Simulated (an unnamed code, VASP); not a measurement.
## AgBr: VASP beside the unnamed code

Wanted: the spread between two codes on one cell, functional and k mesh.

Program: the unnamed code. Level of theory: plane waves, with VASP 6.6.1 beside it; band structure at HSE06 and band structure at HSE06, spin-orbit coupling. Results are calculated unless marked as measured.

The database entry behind the starting cell differs from later determinations by our own check (about 0.6 % short of the room-temperature cell), so it need not match the best structure at ambient conditions.

## Step 1: The starting structure

Symmetry: Fm-3m, No. 225, cubic system. Conventional cell: a = 5.740 Å, b = 5.740 Å, c = 5.740 Å, α = 90.00°, β = 90.00°, γ = 90.00°. Ag has 6 Br at 2.87 Å nearest. Nearest to Br lie 6 Ag at 2.87 Å. Farther neighbours and most contacts between anions are not listed.

Coordinates:

```cif
data_structure
_symmetry_space_group_name_H-M 'P 1'
_symmetry_Int_Tables_number 1
_cell_length_a 4.0590
_cell_length_b 4.0590
_cell_length_c 4.0590
_cell_angle_alpha 60.000
_cell_angle_beta 60.000
_cell_angle_gamma 60.000
_cell_volume 47.29
loop_
_atom_site_label
_atom_site_type_symbol
_atom_site_fract_x
_atom_site_fract_y
_atom_site_fract_z
_atom_site_occupancy
Ag1 Ag 0.00000 0.00000 0.00000 1
Br2 Br 0.50000 0.50000 0.50000 1
```

## Step 2: VASP: band structure, HSE06

The same path points are solved in both programs, so levels can be compared one by one.

Lines of VASP's logs that name or quote its potential files are left out.

Input file INCAR:

```
SYSTEM = AgBr
PREC = Accurate
ENCUT = 400
EDIFF = 1E-06
NELM = 100
ISMEAR = 0
SIGMA = 0.02
LREAL = .FALSE.
ALGO = Normal
LHFCALC = .TRUE.
AEXX = 0.25
GGA = PE
HFSCREEN = 0.2
LASPH = .TRUE.
NBANDS = 15
PRECFOCK = Fast
LORBIT = 11
LWAVE = .FALSE.
LCHARG = .FALSE.
KPAR = 4
```

Input file POSCAR:

```
AgBr
1.0
    0.0000000000      2.8701500000      2.8701500000
    2.8701500000      0.0000000000      2.8701500000
    2.8701500000      2.8701500000      0.0000000000
Ag Br
1 1
Direct
    0.0000000000      0.0000000000      0.0000000000
    0.5000000000      0.5000000000      0.5000000000
```

Input file KPOINTS:

```
Automatic mesh
0
Gamma
4 4 4
0 0 0
```

Input file KPOINTS_OPT:

```
Line mode
6
Line-mode
Reciprocal
  0.00000000   0.00000000   0.00000000 GAMMA
  0.50000000   0.00000000   0.50000000 X

  0.50000000   0.00000000   0.50000000 X
  0.50000000   0.25000000   0.75000000 W

  0.50000000   0.25000000   0.75000000 W
  0.37500000   0.37500000   0.75000000 K

  0.37500000   0.37500000   0.75000000 K
  0.00000000   0.00000000   0.00000000 GAMMA

  0.00000000   0.00000000   0.00000000 GAMMA
  0.50000000   0.50000000   0.50000000 L

  0.50000000   0.50000000   0.50000000 L
  0.62500000   0.25000000   0.62500000 U

  0.62500000   0.25000000   0.62500000 U
  0.50000000   0.25000000   0.75000000 W

  0.50000000   0.25000000   0.75000000 W
  0.50000000   0.50000000   0.50000000 L

  0.50000000   0.50000000   0.50000000 L
  0.37500000   0.37500000   0.75000000 K

  0.62500000   0.25000000   0.62500000 U
  0.50000000   0.00000000   0.50000000 X
```

PAW data sets: Ag and Br (PBE family, release 64).

Started as:

```sh
> mpirun -np 4 vasp_std
```

Numbers of over 12 decimals in the logs are rounded to 6 here.

Output:

```text
[banner, memory and clock lines left out]
running    4 mpi-ranks, on    1 nodes
 distrk:  each k-point on    1 cores,    4 groups
 distr:  one band on    1 cores,    1 groups

 POSCAR found type information on POSCAR AgBr
 POSCAR found :  2 types and       2 ions
 LDA part: xc-table for (Slater+PW92), standard interpolation
 found WAVECAR, reading the header
 POSCAR, INCAR and KPOINTS ok, starting setup
 FFT: planning ... GRIDC
 FFT: planning ... GRID_SOFT
 FFT: planning ... GRID
 reading WAVECAR
 the WAVECAR file was read successfully
 initial charge from wavefunction
 entering main loop
       N       E                     dE             d eps       ncg     rms          rms(c)
DAV:   1    -0.609385262763E+01   -0.60939E+01   -0.40578E-01   240   0.742E+00    0.127E+00
DAV:   2    -0.609190349936E+01    0.19491E-02   -0.61499E-02   240   0.303E+00    0.866E-01
DAV:   3    -0.609114445774E+01    0.75904E-03   -0.76683E-03   268   0.102E+00    0.543E-01
DAV:   4    -0.609115321092E+01   -0.87532E-05   -0.44256E-04   275   0.183E-01    0.322E-01
DAV:   5    -0.609112766548E+01    0.25545E-04   -0.36630E-05   268   0.648E-02    0.189E-01
DAV:   6    -0.609112464226E+01    0.30232E-05   -0.16566E-05   268   0.318E-02    0.115E-01
DAV:   7    -0.609112416316E+01    0.47909E-06   -0.16776E-06   239   0.114E-02
   1 F= -.60911242E+01 E0= -.60911242E+01  d E =-.376110E-25
 Start KPOINTS_OPT (optional k-point list driver)
k-point batch [1-8\60]
       N       E                     dE             ncg
DAV:   1     0.647838447129E+03   -0.22483E+04      248
DAV:   2    -0.215134032758E+03   -0.86297E+03      268
DAV:   3    -0.252363012850E+03   -0.37229E+02      282
DAV:   4    -0.252773253518E+03   -0.41024E+00      317
DAV:   5    -0.252775401592E+03   -0.21481E-02      296
DAV:   6    -0.252775417238E+03   -0.15646E-04      296
DAV:   7    -0.252775417415E+03   -0.17755E-06      211
[...]
k-point batch [57-60\60]
       N       E                     dE             ncg
DAV:   1     0.246861638483E+04   -0.20097E+04      136
DAV:   2     0.209607179497E+04   -0.37254E+03      155
DAV:   3     0.208148093179E+04   -0.14591E+02      141
DAV:   4     0.208133305517E+04   -0.14788E+00      169
DAV:   5     0.208133231872E+04   -0.73644E-03      148
DAV:   6     0.208133231355E+04   -0.51750E-05      141
DAV:   7     0.208133231349E+04   -0.60755E-07      102
```

Parts of OUTCAR (step 2):

```text
ion  position               nearest neighbor table
   1  0.000  0.000  0.000-   2 2.87   2 2.87   2 2.87   2 2.87   2 2.87   2 2.87
   2  0.500  0.500  0.500-   1 2.87   1 2.87   1 2.87   1 2.87   1 2.87   1 2.87

  LATTYP: Found a face centered cubic cell.
 ALAT       =     5.7403000000

 Subroutine GETGRP returns: Found 48 space group operations
 (whereof 48 operations were pure point group operations)

The static configuration has the point symmetry O_h .

 Found      8 irreducible k-points:

   k-points           NKPTS =      8   k-points in BZ     NKDIM =     64   number of bands    NBANDS=     15

   dimension x,y,z NGX =    28 NGY =   28 NGZ =   28
   dimension x,y,z NGXF=    56 NGYF=   56 NGZF=   56

   ENCUT  =  400.0 eV  29.40 Ry    5.42 a.u.   6.62  6.62  6.62*2*pi/ulx,y,z

   NELECT =      18.0000    total number of electrons

 k-points in reciprocal lattice and weights: Automatic mesh
   0.00000000  0.00000000  0.00000000       0.016
   0.25000000  0.00000000  0.00000000       0.125
   0.50000000  0.00000000  0.00000000       0.062
   0.25000000  0.25000000  0.00000000       0.094
   0.50000000  0.25000000  0.00000000       0.375
  -0.25000000  0.25000000  0.00000000       0.188
   0.50000000  0.50000000  0.00000000       0.047
  -0.25000000  0.50000000  0.25000000       0.094

  exchange ACFDT corr.  =         0.00000000  see jH, gK, PRB 81, 115126

 average (electrostatic) potential at core
       1 -67.4045       2 -58.2705

 E-fermi :   2.8426

 k-point     1 :       0.0000    0.0000    0.0000
  band No.  band energies     occupation
    ...
      5      -0.6276      2.00000
      6      -0.6276      2.00000
      7       0.8567      2.00000
      8       0.8567      2.00000
      9       0.8567      2.00000
     10       4.7275      0.00000
     11      14.0254      0.00000
     12      14.0254      0.00000
     13      14.0254      0.00000
     14      15.1666      0.00000
    ...

 k-point     2 :       0.2500    0.0000    0.0000
  band No.  band energies     occupation
    ...
      5      -0.4819      2.00000
      6      -0.4819      2.00000
      7       0.0955      2.00000
      8       1.9212      2.00000
      9       1.9212      2.00000
     10       6.9337      0.00000
     11      11.3284      0.00000
     12      12.4239      0.00000
     13      12.4239      0.00000
     14      15.4448      0.00000
    ...

 k-point     3 :       0.5000    0.0000    0.0000
  band No.  band energies     occupation
    ...
      5      -0.3263      2.00000
      6      -0.3263      2.00000
      7       0.1645      2.00000
      8       2.6984      2.00000
      9       2.6984      2.00000
     10       7.6799      0.00000
     11      10.9022      0.00000
     12      10.9022      0.00000
     13      11.1205      0.00000
     14      16.4380      0.00000
    ...

  energy-cutoff  :      400.00
  volume of cell :       47.29
      direct lattice vectors                 reciprocal lattice vectors
     0.000000000  2.870150000  2.870150000    -0.174206923  0.174206923  0.174206923
     2.870150000  0.000000000  2.870150000     0.174206923 -0.174206923  0.174206923
     2.870150000  2.870150000  0.000000000     0.174206923  0.174206923 -0.174206923

 POSITION                                       TOTAL-FORCE (eV/Angst)
 -----------------------------------------------------------------------------------
      0.00000      0.00000      0.00000        -0.000000      0.000000     -0.000000
      2.87015      2.87015      2.87015         0.000000     -0.000000      0.000000
 -----------------------------------------------------------------------------------
    total drift:                                0.000000      0.000000      0.000000

  FREE ENERGIE OF THE ION-ELECTRON SYSTEM (eV)
  ---------------------------------------------------
  free  energy   TOTEN  =        -6.0911241632 eV

  energy  without entropy=       -6.0911241632  energy(sigma->0) =       -6.09112416

 total charge
# of ion       s       p       d       tot
------------------------------------------
    1        0.201   0.143   9.423   9.767
    2        1.606   3.263   0.022   4.891
--------------------------------------------------
tot          1.807   3.406   9.444  14.657

[... 3 further parts left out ...]
```

The k-mesh is coarse for exact exchange; levels may shift by about 0.1 eV on a finer one. Spin-orbit coupling is off here; it would split degenerate levels. The PAW data sets were made with PBE, which is usual practice but a small mismatch for other functionals.

## Step 3: unnamed code: band structure, HSE06

The unnamed code runs on its default PAW (the set named soft_2) files.

The same cell, functional, mesh and smearing now go to the unnamed code, which takes its cutoff from its data sets.

Input file input.yaml:

```yaml
crystal:
  lattice:
    - [0.0, 2.87015, 2.87015]
    - [2.87015, 0.0, 2.87015]
    - [2.87015, 2.87015, 0.0]
  atoms:
    - { symbol: Ag, position: [0.0, 0.0, 0.0] }
    - { symbol: Br, position: [0.5, 0.5, 0.5] }
hamiltonian:
  xc: { exchange: pbe, correlation: pbe, exx: { coeff: 0.25, omega: 0.2 } }
  pseudopotentials: { kind: paw }
kpoints:
  mp_grid: { grid: [4, 4, 4] }
  band_path:
    path:
      - [0.0, 0.0, 0.0]
      - [0.5, 0.0, 0.5]
      - [0.5, 0.2, 0.7]
      - [0.4, 0.35, 0.75]
      - [0.15, 0.15, 0.3]
      - [0.2, 0.2, 0.2]
      - [0.5, 0.5, 0.5]
      - [0.55, 0.4, 0.55]
      - [0.6, 0.25, 0.65]
      - [0.5, 0.25, 0.75]
      - [0.5, 0.5, 0.5]
      - [0.375, 0.375, 0.75]
      - [0.5, 0.0, 0.5]
    npoints: 1
scf:
  occupations: { method: gaussian, width: 0.02 }
  n_extra_bands: 7
output:
  forces: true
  stress: true
  eigenvalues: true
```

Started as:

```sh
> dft run input.yaml --threads 4 --pin off --max-ram 9216MiB --backend cpu --events-out ev --progress --plain --runs-dir out
```

Output:

```text
Warning: output.stress: scf.convergence.dr2_threshold = 1e-7 eV (the SCF's general default) is looser than the 2e-10 eV advised for a printed stress (1e-10 eV for each atom of the cell: 2). What an SCF threshold leaves in a stress goes as its square root, and in the free energy as the threshold itself, and one threshold admits the most on a small cell: [figures from the program's tests cut] Set scf.convergence.dr2_threshold to 2e-10 eV or tighter. The threshold is an SCF's pass mark: one that does not reach it within its budget of iterations ends unconverged, or closes short of it on a stop that the run arms, and scf.convergence.dr2_threshold's page says what that costs each kind of run
Warning: output.stress: scf.exx.energy_threshold = 1e-6 eV is looser than the 2e-8 eV advised for a stress under a hybrid functional (1e-8 eV for each atom of the cell: 2). Every SCF of the exchange loop can meet its threshold on dr2 while the loop round them stops early: no threshold on dr2 bounds what that leaves in the stress. Set scf.exx.energy_threshold to 2e-8 eV or tighter. The threshold is the loop's pass mark: a loop that does not reach it within its budget of cycles ends unconverged, and scf.exx.energy_threshold's page has the law
scf.n_extra_bands = 7 over 13 filled bands (N_el = 26.0): the run solves 20 bands
Engine: dft, aarch64-unknown-linux-gnu
Pseudopotentials: kind: paw
Pseudopotential: Ag, paw, valence charge 19, recommended cutoff 420 eV (normal), Ag.paw
Pseudopotential: Br, paw, valence charge 7, recommended cutoff 420 eV (normal), Br.paw
Functional definition: unnamed
  parameter a_1 = 0.25
  parameter omega_1 = 0.2/angstrom
  exchange = pbe_x + (-a_1)*pbe_x_sr(omega_1) + a_1*exact_x_sr(omega_1)
  correlation = pbe_c
Crystal: 2 atoms, lattice volume = 47.287 Å³
Basis set: ecut = 420 eV, 941 PW (Γ), exchange–correlation on 60×60×60 points (8 copies of the dense FFT grid, shifted against one another)
Bands: 20, of which v1, the nominal top of the filled ones, is band 13 counted from 1 (12 counted from 0)
Symmetry: 48 space group operations
Space group: Fm-3m (ITA 225), of the structure as read, at distance tolerance 3.6e-5 Å
k-points: 8 of 64
Non-local potential: Ag, projectors of the file, l = 0: 3, l = 1: 2, l = 2: 2, l = 3: 1
Non-local potential: Br, projectors of the file, l = 0: 2, l = 1: 2, l = 2: 2
PAW form: soft (Blöchl's): semilocal exchange-correlation on the pseudo side does not see the compensation charge
PAW frozen core: Ag, regenerated for the run's functional, and the local potential with it (the file was generated under x = pbe(κ = 0.804, μ = 0.219515), c = pbe(β = 0.066725))
PAW frozen core: Br, regenerated for the run's functional, and the local potential with it (the file was generated under x = pbe(κ = 0.804, μ = 0.219515), c = pbe(β = 0.066725))
PAW one-centre angular grid: Ag, 590 points (default); XC on 96 Gauss nodes
PAW one-centre angular grid: Br, 110 points (default); XC on 64 Gauss nodes
Initial density: superposition of atomic densities (neutral atoms: chi_scale 0, normalization atom), corrected by the library's trained network
Initial wavefunctions: pseudopotential atomic-orbital guess
Functional: x = pbe(κ = 0.804, μ = 0.219515), c = pbe(β = 0.066725), warm-up for x = pbe(κ = 0.804, μ = 0.219515) + 0.25 (exact − pbe) at short range (hse, ω = 0.2 Å⁻¹), c = pbe(β = 0.066725)
SCF iter   1: F=—  HF=-10374.320929 eV  |F-HF|=—  |Δ(HF+E_count)|=         —  Δρ=1.45e-3  dr2=7.57e-4  ethr=1.77e-3  ⟨swp⟩=10.0  Hψ=758  notcnv=0
preconditioner: auto → none  [insulator: Δε(μ)=0.650 eV  Ē_g=13.310 eV  σ=0.020 eV  W_gap=1.00  n_scr=14 (ndim 8)  ℏωp=22.9 eV  f_vac=0.022  D(μ)=0.00/eV (n_scr^D=0)]
iter 2 solved again at ethr=2.39e-7 eV; its pass at ethr=2.91e-6 eV (dr2=6.21e-5 eV) is discarded
SCF iter   2: F=—  HF=-10374.320989 eV  |F-HF|=—  |Δ(HF+E_count)|=   6.01e-5  Δρ=4.13e-4  dr2=6.18e-5  ethr=2.39e-7  ⟨swp⟩=2.1  Hψ=728  notcnv=0  defer=1
SCF iter   3: F=-10374.320998 eV  HF=-10374.320994 eV  |F-HF|=3.75e-6  |Δ(HF+E_count)|=   5.41e-6  Δρ=1.93e-4  dr2=1.10e-5  ethr=2.38e-7  ⟨swp⟩=3.0  Hψ=313  notcnv=0
SCF 1 stopped early in 3 iterations: F = -10374.320998 eV  dr2 = 1.10e-5
  greatest PAW one-centre occupation: 1.000 electrons in one spin orbital (limit 2), on the Ag atom at site 0 (counted from 0), in its partial waves of l = 0
Initial density: handed on by an earlier stage of this run
Initial wavefunctions: those handed on with the density
Functional: x = pbe(κ = 0.804, μ = 0.219515) + 0.25 (exact − pbe) at short range (hse, ω = 0.2 Å⁻¹), c = pbe(β = 0.066725)
Exchange kernel: α = 0.2500, screened, ω = 0.2000 Å⁻¹, Wigner–Seitz truncation, v(0) = 1105.4051 eV·Å³, q-mesh 4×4×4, nearest image of the exchange supercell L = 16.24 Å, pair-density grid 15×15×15, without the augmentation charges, whose exchange is taken in its separable form by FFT convolution over the k-point mesh (sized by the pseudopotential files, 24×24×24 at the most), smooth part of the exact exchange by density-matrix convolution
Frozen-core exchange: fock
SCF iter   1: F=—  HF=-10379.721251 eV  |F-HF|=—  |Δ(HF+E_count)|=         —  Δρ=9.28e-3  dr2=4.11e-2  ethr=4.23e-7  ⟨swp⟩=6.0  Hψ=752  notcnv=0
preconditioner: auto → none  [insulator: Δε(μ)=2.050 eV  Ē_g=15.375 eV  σ=0.020 eV  W_gap=1.00  n_scr=14 (ndim 8)  ℏωp=22.9 eV  f_vac=0.022  D(μ)=0.00/eV (n_scr^D=0)]
SCF iter   2: F=—  HF=-10379.710765 eV  |F-HF|=—  |Δ(HF+E_count)|=   1.05e-2  Δρ=3.80e-3  dr2=4.82e-3  ethr=4.23e-7  ⟨swp⟩=5.0  Hψ=549  notcnv=0
SCF iter   3: F=—  HF=-10379.717546 eV  |F-HF|=—  |Δ(HF+E_count)|=   6.78e-3  Δρ=2.10e-3  dr2=1.59e-3  ethr=4.23e-7  ⟨swp⟩=4.4  Hψ=496  notcnv=0
SCF iter   4: F=—  HF=-10379.717203 eV  |F-HF|=—  |Δ(HF+E_count)|=   3.43e-4  Δρ=8.04e-4  dr2=1.89e-4  ethr=4.23e-7  ⟨swp⟩=3.0  Hψ=344  notcnv=0
SCF iter   5: F=—  HF=-10379.717412 eV  |F-HF|=—  |Δ(HF+E_count)|=   2.09e-4  Δρ=3.53e-4  dr2=5.33e-5  ethr=4.23e-7  ⟨swp⟩=3.1  Hψ=326  notcnv=0
SCF iter   6: F=-10379.717397 eV  HF=-10379.717397 eV  |F-HF|=1.44e-7  |Δ(HF+E_count)|=   1.51e-5  Δρ=2.49e-5  dr2=2.30e-6  ethr=1.97e-7  ⟨swp⟩=3.0  Hψ=314  notcnv=0
SCF 2 stopped early in 6 iterations: F = -10379.717397 eV  dr2 = 2.30e-6
  greatest PAW one-centre occupation: 1.001 electrons in one spin orbital (limit 2), on the Ag atom at site 0 (counted from 0), in its partial waves of l = 1
hybrid outer 1: dexx = +9.500e-3 eV, tail = 1.99e-5 eV
Exchange kernel: α = 0.2500, screened, ω = 0.2000 Å⁻¹, Wigner–Seitz truncation, v(0) = 1105.4051 eV·Å³, q-mesh 4×4×4, nearest image of the exchange supercell L = 16.24 Å, pair-density grid 15×15×15, without the augmentation charges, whose exchange is taken in its separable form by FFT convolution over the k-point mesh (sized by the pseudopotential files, 24×24×24 at the most), smooth part of the exact exchange by density-matrix convolution
Frozen-core exchange: fock
SCF iter   1: F=—  HF=-10379.717684 eV  |F-HF|=—  |Δ(HF+E_count)|=         —  Δρ=5.26e-5  dr2=3.25e-7  ethr=3.83e-7  ⟨swp⟩=4.0  Hψ=439  notcnv=0
preconditioner: auto → none  [insulator: Δε(μ)=2.053 eV  Ē_g=15.282 eV  σ=0.020 eV  W_gap=1.00  n_scr=14 (ndim 8)  ℏωp=22.9 eV  f_vac=0.026  D(μ)=0.00/eV (n_scr^D=0)]
SCF iter   2: F=—  HF=-10379.717684 eV  |F-HF|=—  |Δ(HF+E_count)|=   3.67e-9  Δρ=1.60e-5  dr2=4.85e-8  ethr=1.22e-9  ⟨swp⟩=3.2  Hψ=335  notcnv=0
SCF iter   3: F=-10379.717684 eV  HF=-10379.717684 eV  |F-HF|=2.14e-9  |Δ(HF+E_count)|=   1.64e-8  Δρ=3.52e-6  dr2=1.11e-8  ethr=1.54e-10  ⟨swp⟩=3.0  Hψ=308  notcnv=0
SCF 3 converged in 3 iterations: F = -10379.717684 eV  dr2 = 1.11e-8
  Residual-converged pass: ⟨swp⟩=3.1  Hψ=323  notcnv=0  max |occ|·‖R‖ = 2.3e-6 eV (tolerance 2.4e-6 eV)  dr2=1.12e-8  dr2_onsite=4.42e-10  max |Δocc| = 0.0e0
hybrid outer 2: dexx = +2.548e-7 eV, tail = 3.70e-8 eV, Δε = 1.44e-3 eV (about 5.99e-5 eV left of the loop's levels)
NSCF: frozen V_eff on 13 k-points
hybrid SCF converged: 2 outer / 9 inner (+3 warm-up), last move |dexx| = 2.55e-7 eV, tail = 3.70e-8 eV
Stability not checked: this state was not tested for a lower state beside it, because the functional holds exact exchange (a hybrid, or Hartree-Fock), whose exchange loop this test does not read (fock_operator; see scf.lower_state_search)
Free energy (F): -10379.717684 eV
Frozen-core exchange: fock
Harris-Foulkes:  -10379.717684 eV  (|F-HF|=2.14e-9)
Internal energy: -10379.717684 eV  (E = F + TS)
E sigma→0 (E₀):  -10379.717684 eV
Fermi energy:    8.318966 eV
--- Per-component energies (eV) ---
  E_band       = -419.107992
  E_kinetic    = 663.054549
  E_local      = -3331.983303  (includes V_loc(G=0)·N_el)
  E_nonlocal   = 155.225566
  E_hartree    = 1462.383115
  E_xc         = -353.995976
  E_vxc        = -266.865195  (∫ρ·V_xc dr)
  E_exx        = -93.984850  (= α·E_x^exact, valence–valence)
  E_paw        = -6158.156350  (= ΣΔE_a)
  E_vpaw       = -375.339857  (= ΣTr[D̂ρ^β])
  E_aug_tail   = 0.000321  (compensation charges beyond the density's cutoff)
  E_ewald      = -2721.318514
  E_core_change = -0.942241  (= ΣΔE_core)
  E_smearing   = -0.000000  (= −TS)
  E_closure    = -0.000000  (closes the sum)
  Σ components = -10379.717684   (vs F -10379.717684, Δ=1.82e-12)
--- Forces (eV/Å), atoms counted from 1 ---
  atom   1  Ag    -0.00000000     0.00000000     0.00000000
  atom   2  Br     0.00000000    -0.00000000    -0.00000000
  max |Σ_I F_I| component: 1.84e-30 eV/Å
--- Stress (GPa, compression-positive) ---
        2.236087       0.000000      -0.000000
       -0.000000       2.236087       0.000000
        0.000000       0.000000       2.236087
  P = ⅓ Tr σ = 2.2361 GPa (22.361 kbar)
--- Band table (eV; the first three rows and the last of 8) ---
  k-point 0: bands = [... 9 lower, 3.9416, 5.4603, 5.4603, 5.4603, 9.3453, 18.6333, 18.6333, 18.6333, ... 3 higher]
  k-point 1: bands = [... 9 lower, 4.0870, 4.6783, 6.5161, 6.5161, 11.5472, 15.9254, 17.0260, 17.0260, ... 3 higher]
  k-point 2: bands = [... 9 lower, 4.2425, 4.7408, 7.2923, 7.2923, 12.2831, 15.5015, 15.5015, 15.7253, ... 3 higher]
  k-point 7: bands = [... 9 lower, 4.3506, 4.6365, 4.6365, 5.6627, 12.5631, 15.9715, 16.3544, 16.3544, ... 3 higher]
```

It took 15 s on 4 threads of Arm Neoverse V1, shared host; peak memory 0.62 GiB.

(Continued in part 2 of 2.)

[Lines on the potential files, build, host, timing and source positions are cut from VASP's logs without a mark.]

[Logs are printed without paths, hosts, clocks, repeated set-up lines and the standing remarks that a program may print on its own settings, such as how far it seeks lower states.]

[Hosts, paths, dates, database ids (printed as entryN), source tags and the programs' standing remarks are cut or masked in the printed files.]
